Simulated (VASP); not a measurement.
# TaV2 (Fd-3m) in VASP: single point with PBEsol

Aim: the single point of TaV2 with PBEsol.

Everything below comes from runs of VASP 6.6.1. Logs are shortened: lines on timing, memory, paths and dates and some standing lists are left out, and cuts for length are marked.

## Step 1: The cell of the first run

Symmetry: Fd-3m, No. 227, cubic system. Conventional cell: a = 7.057 Å, b = 7.057 Å, c = 7.057 Å, α = 90.00°, β = 90.00°, γ = 90.00°. Within 3.9 Å of Ta (site symmetry -43m) lie 12 V at 2.93 Å and 4 Ta at 3.06 Å. Within 3.3 Å of V (site symmetry -3m) lie 6 V at 2.50 Å and 6 Ta at 2.93 Å.

## Step 2: Single point, PBEsol, collinear spin, ferromagnetic start

File INCAR:

```
ALGO = Normal
EDIFF = 1E-6
ENCUT = 500
GGA = PS
GGA_COMPAT = False
ISIF = 2
ISMEAR = 0
ISPIN = 2
LASPH = True
LCHARG = True
LELF = True
LMAXMIX = 4
LORBIT = 11
LREAL = False
LVHAR = True
LWAVE = False
MAGMOM = 0.01 0.01 0.19 0.19 0.19 0.19
NBANDS = 50
NELM = 200
PREC = Accurate
SIGMA = 0.1
```

File KPOINTS:

```
k-points
0
Gamma
  6 6 6
```

File POSCAR:

```
TaV2
1.0
    0.0000000000      3.5284832616      3.5284832616
    3.5284832616      0.0000000000      3.5284832616
    3.5284832616      3.5284832616      0.0000000000
Ta V
2 4
Direct
    0.5000000000      0.5000000000      0.5000000000
    0.7500000000      0.7500000000      0.7500000000
    0.1250000000      0.1250000000      0.1250000000
    0.6250000000      0.1250000000      0.1250000000
    0.1250000000      0.1250000000      0.6250000000
    0.1250000000      0.6250000000      0.1250000000
```

Potentials or basis: VASP PAW PBE potentials, release 64 (Ta_pv, V_sv).

The run is started by

```bash
$ cat potpaw_PBE.64/Ta_pv/POTCAR potpaw_PBE.64/V_sv/POTCAR > POTCAR
$ mpirun -np 1 vasp_std > vasp.out
```

OUTCAR:

```text
EDIFF = 1E-6
   ENCUT = 500
   GGA = PS
   ISIF = 2
   ISMEAR = 0
   ISPIN = 2
   LASPH = True
   LORBIT = 11
   LREAL = False
   NELM = 200
   PREC = Accurate

 ion  position               nearest neighbor table
   1  0.500  0.500  0.500-   4 2.93   5 2.93   6 2.93   3 2.93   4 2.93   5 2.93   3 2.93   4 2.93
                             6 2.93   3 2.93   5 2.93   6 2.93   2 3.06   2 3.06   2 3.06   2 3.06
   2  0.750  0.750  0.750-   4 2.93   5 2.93   6 2.93   3 2.93   4 2.93   6 2.93   3 2.93   4 2.93
                             5 2.93   3 2.93   5 2.93   6 2.93   1 3.06   1 3.06   1 3.06   1 3.06
   3  0.125  0.125  0.125-   4 2.50   5 2.50   6 2.50   5 2.50   6 2.50   4 2.50   1 2.93   2 2.93
                             1 2.93   2 2.93   1 2.93   2 2.93
   4  0.625  0.125  0.125-   3 2.50   5 2.50   6 2.50   3 2.50   5 2.50   6 2.50   1 2.93   2 2.93
                             2 2.93   1 2.93   2 2.93   1 2.93
   5  0.125  0.125  0.625-   3 2.50   3 2.50   4 2.50   6 2.50   6 2.50   4 2.50   1 2.93   2 2.93
                             1 2.93   2 2.93   1 2.93   2 2.93
   6  0.125  0.625  0.125-   3 2.50   5 2.50   3 2.50   4 2.50   5 2.50   4 2.50   1 2.93   2 2.93
                             1 2.93   2 2.93   1 2.93   2 2.93

  LATTYP: Found a face centered cubic cell.
 ALAT       =     7.0569665232

  Lattice vectors:

 A1 = (   0.0000000000,   3.5284832616,   3.5284832616)
 A2 = (   3.5284832616,   0.0000000000,   3.5284832616)
 A3 = (   3.5284832616,   3.5284832616,   0.0000000000)

Analysis of symmetry for initial positions (statically):
=====================================================================
 Subroutine PRICEL returns:
 Original cell was already a primitive cell.

 Routine SETGRP: Setting up the symmetry group for a
 face centered cubic supercell.

 Subroutine GETGRP returns: Found 48 space group operations
 (whereof 24 operations were pure point group operations)
 out of a pool of 48 trial point group operations.

The static configuration has the point symmetry T_d .
 The point group associated with its full space group is O_h .

Analysis of symmetry for dynamics (positions and initial velocities):
=====================================================================
 Subroutine PRICEL returns:
 Original cell was already a primitive cell.

 Routine SETGRP: Setting up the symmetry group for a
 face centered cubic supercell.

 Subroutine GETGRP returns: Found 48 space group operations
 (whereof 24 operations were pure point group operations)
 out of a pool of 48 trial point group operations.

The dynamic configuration has the point symmetry T_d .
 The point group associated with its full space group is O_h .

Analysis of structural, dynamic, and magnetic symmetry:
[... 154 lines left out ...]
  ---------------------------------------------------
  ext. energy  EPLUGINS =         0.00000000
  ---------------------------------------------------
  free energy    TOTEN  =       -64.30485582 eV

  energy without entropy =      -64.24712464  energy(sigma->0) =      -64.27599023

 E-fermi :   7.9225     XC(G=0): -13.0552

 val. band max:        7.9129402837   @ k =   0.3333   0.0000   0.0000
 cond. band min:       7.9295857592   @ k =   0.1667   0.0000   0.0000
 fundamental gap:      0.0166454754
 Fermi energy:         7.9225076968

 spin component 1

 k-point     1 :       0.0000    0.0000    0.0000
  band No.  band energies     occupation
      1     -55.2987      1.00000
      2     -55.0312      1.00000
      3     -55.0312      1.00000
      4     -55.0312      1.00000
      5     -30.0695      1.00000
      6     -29.4632      1.00000
[... 821 lines left out ...]
     48      11.1090      0.00000
     49      11.8507      0.00000
 Fermi energy:         7.9225076968

 spin component 2

 k-point     1 :       0.0000    0.0000    0.0000
  band No.  band energies     occupation
      1     -55.2990      1.00000
      2     -55.0314      1.00000
      3     -55.0314      1.00000
      4     -55.0314      1.00000
      5     -30.0698      1.00000
      6     -29.4635      1.00000
[... 821 lines left out ...]
     48      11.1087      0.00000
     49      11.8504      0.00000
 [bands above 49 left out]

------------------------ aborting loop because EDIFF is reached ----------------------------------------

  FORCE on cell =-STRESS in cart. coord.  units (eV):
  Direction    XX          YY          ZZ          XY          YZ          ZX
  --------------------------------------------------------------------------------------
  -------------------------------------------------------------------------------------
  Total       -0.2547484     -0.2547484     -0.2547484      0.0000000      0.0000000      0.0000000
  in kB       -4.6454502     -4.6454502     -4.6454502      0.0000000      0.0000000      0.0000000
  external PRESSURE =      -4.6454502 kB  Pullay stress =       0.0000000 kB

 VOLUME and BASIS-vectors are now :
 -----------------------------------------------------------------------------
  energy-cutoff  :      500.00
  volume of cell :       87.86
      direct lattice vectors                 reciprocal lattice vectors
     0.000000000  3.528483262  3.528483262    -0.141703946  0.141703946  0.141703946
     3.528483262  0.000000000  3.528483262     0.141703946 -0.141703946  0.141703946
     3.528483262  3.528483262  0.000000000     0.141703946  0.141703946 -0.141703946

 POSITION                                       TOTAL-FORCE (eV/Angst)
 -----------------------------------------------------------------------------------
      3.52848      3.52848      3.52848        -0.000000     -0.000000     -0.000000
      5.29272      5.29272      5.29272         0.000000      0.000000      0.000000
      0.88212      0.88212      0.88212        -0.000000     -0.000000     -0.000000
      0.88212      2.64636      2.64636        -0.000000     -0.000000     -0.000000
      2.64636      2.64636      0.88212        -0.000000     -0.000000     -0.000000
      2.64636      0.88212      2.64636        -0.000000     -0.000000     -0.000000
 -----------------------------------------------------------------------------------
    total drift:                                0.000000      0.000000      0.000000

  FREE ENERGIE OF THE ION-ELECTRON SYSTEM (eV)
  ---------------------------------------------------
  free  energy   TOTEN  =       -64.3048558183 eV

  energy  without entropy=      -64.2471246354  energy(sigma->0) =      -64.27599023

 total charge

# of ion       s       p       d       tot
------------------------------------------
    1        0.363   6.201   2.230   8.794
    2        0.363   6.201   2.230   8.794
    3        2.374   6.245   3.172  11.791
    4        2.374   6.245   3.172  11.791
    5        2.374   6.245   3.172  11.791
    6        2.374   6.245   3.172  11.791
--------------------------------------------------
tot         10.222  37.381  17.150  64.752

 magnetization (x)

# of ion       s       p       d       tot
------------------------------------------
    1        0.000  -0.000  -0.000  -0.000
    2        0.000  -0.000  -0.000  -0.000
    3       -0.000  -0.000  -0.000  -0.000
    4       -0.000  -0.000  -0.000  -0.000
    5       -0.000  -0.000  -0.000  -0.000
    6       -0.000  -0.000  -0.000  -0.000
--------------------------------------------------
tot         -0.000  -0.000  -0.001  -0.001
```

OSZICAR:

```text
N       E                     dE             d eps       ncg     rms          rms(c)
DAV:   1     0.104103177221E+04    0.10410E+04   -0.41374E+04  3216   0.162E+03
DAV:   2    -0.184094314610E+02   -0.10594E+04   -0.10313E+04  3216   0.558E+02
DAV:   3    -0.695698798211E+02   -0.51160E+02   -0.48685E+02  4016   0.132E+02
DAV:   4    -0.711564103068E+02   -0.15865E+01   -0.15702E+01  3696   0.204E+01
DAV:   5    -0.711944706254E+02   -0.38060E-01   -0.38011E-01  3998   0.304E+00    0.458E+01
DAV:   6    -0.678413347345E+02    0.33531E+01   -0.47961E+01  3932   0.393E+01    0.129E+01
DAV:   7    -0.660525344127E+02    0.17888E+01   -0.27409E+01  4168   0.241E+01    0.142E+01
DAV:   8    -0.643272222450E+02    0.17253E+01   -0.70659E+00  4020   0.133E+01    0.213E+00
DAV:   9    -0.643104212954E+02    0.16801E-01   -0.26687E-01  3874   0.235E+00    0.107E+00
DAV:  10    -0.643049419393E+02    0.54794E-02   -0.26358E-02  3904   0.956E-01    0.336E-01
DAV:  11    -0.643050058926E+02   -0.63953E-04   -0.18360E-03  4116   0.244E-01    0.165E-01
DAV:  12    -0.643049031331E+02    0.10276E-03   -0.11029E-03  4098   0.147E-01    0.590E-02
DAV:  13    -0.643048559155E+02    0.47218E-04   -0.21684E-04  4094   0.621E-02    0.121E-02
DAV:  14    -0.643048558183E+02    0.97180E-07   -0.95378E-06  3116   0.167E-02
   1 F= -.64304856E+02 E0= -.64275990E+02  d E =-.577312E-01  mag=    -0.0014
```

Wall time 3.6 min (1 thread of Intel Xeon 8259CL, shared host); peak memory 0.29 GiB.

Results:

```yaml
Free_energy: -64.3049 eV
Pressure: -0.5 GPa
Band_gap_on_the_k_mesh: zero (filled and empty bands overlap)
Net_moment: 0.00 μB per cell
Valence_electrons_inside_the_program's_atomic_spheres: Ta 8.79; V 11.79
```

Levels at points of the mesh, in eV from the Fermi level:
Spin up:
```csv
k point,band 33,band 34,band 35,band 36,band 37,band 38,band 39,band 40,band 41,band 42
"(0.00, 0.00, 0.00)",-0.84,-0.84,0.12,0.12,0.12,1.42,1.42,1.42,1.95,1.95
"(0.50, 0.00, 0.00)",-0.47,-0.46,-0.46,-0.04,-0.04,0.07,1.60,1.60,1.89,1.89
"(0.50, 0.50, 0.00)",-0.73,-0.73,-0.59,-0.59,-0.12,-0.12,0.65,0.65,1.87,1.87
```
Spin down:
```csv
k point,band 35,band 36,band 37,band 38,band 39,band 40
"(0.00, 0.00, 0.00)",0.12,0.12,0.12,1.42,1.42,1.42
"(0.50, 0.00, 0.00)",-0.46,-0.04,-0.04,0.07,1.60,1.60
"(0.50, 0.50, 0.00)",-0.59,-0.59,-0.12,-0.12,0.65,0.65
```

Caveat: the PAW data sets were made with another functional, which shifts forces and pressure a little; spin-orbit coupling is left out, which moves the levels of the heavy elements.
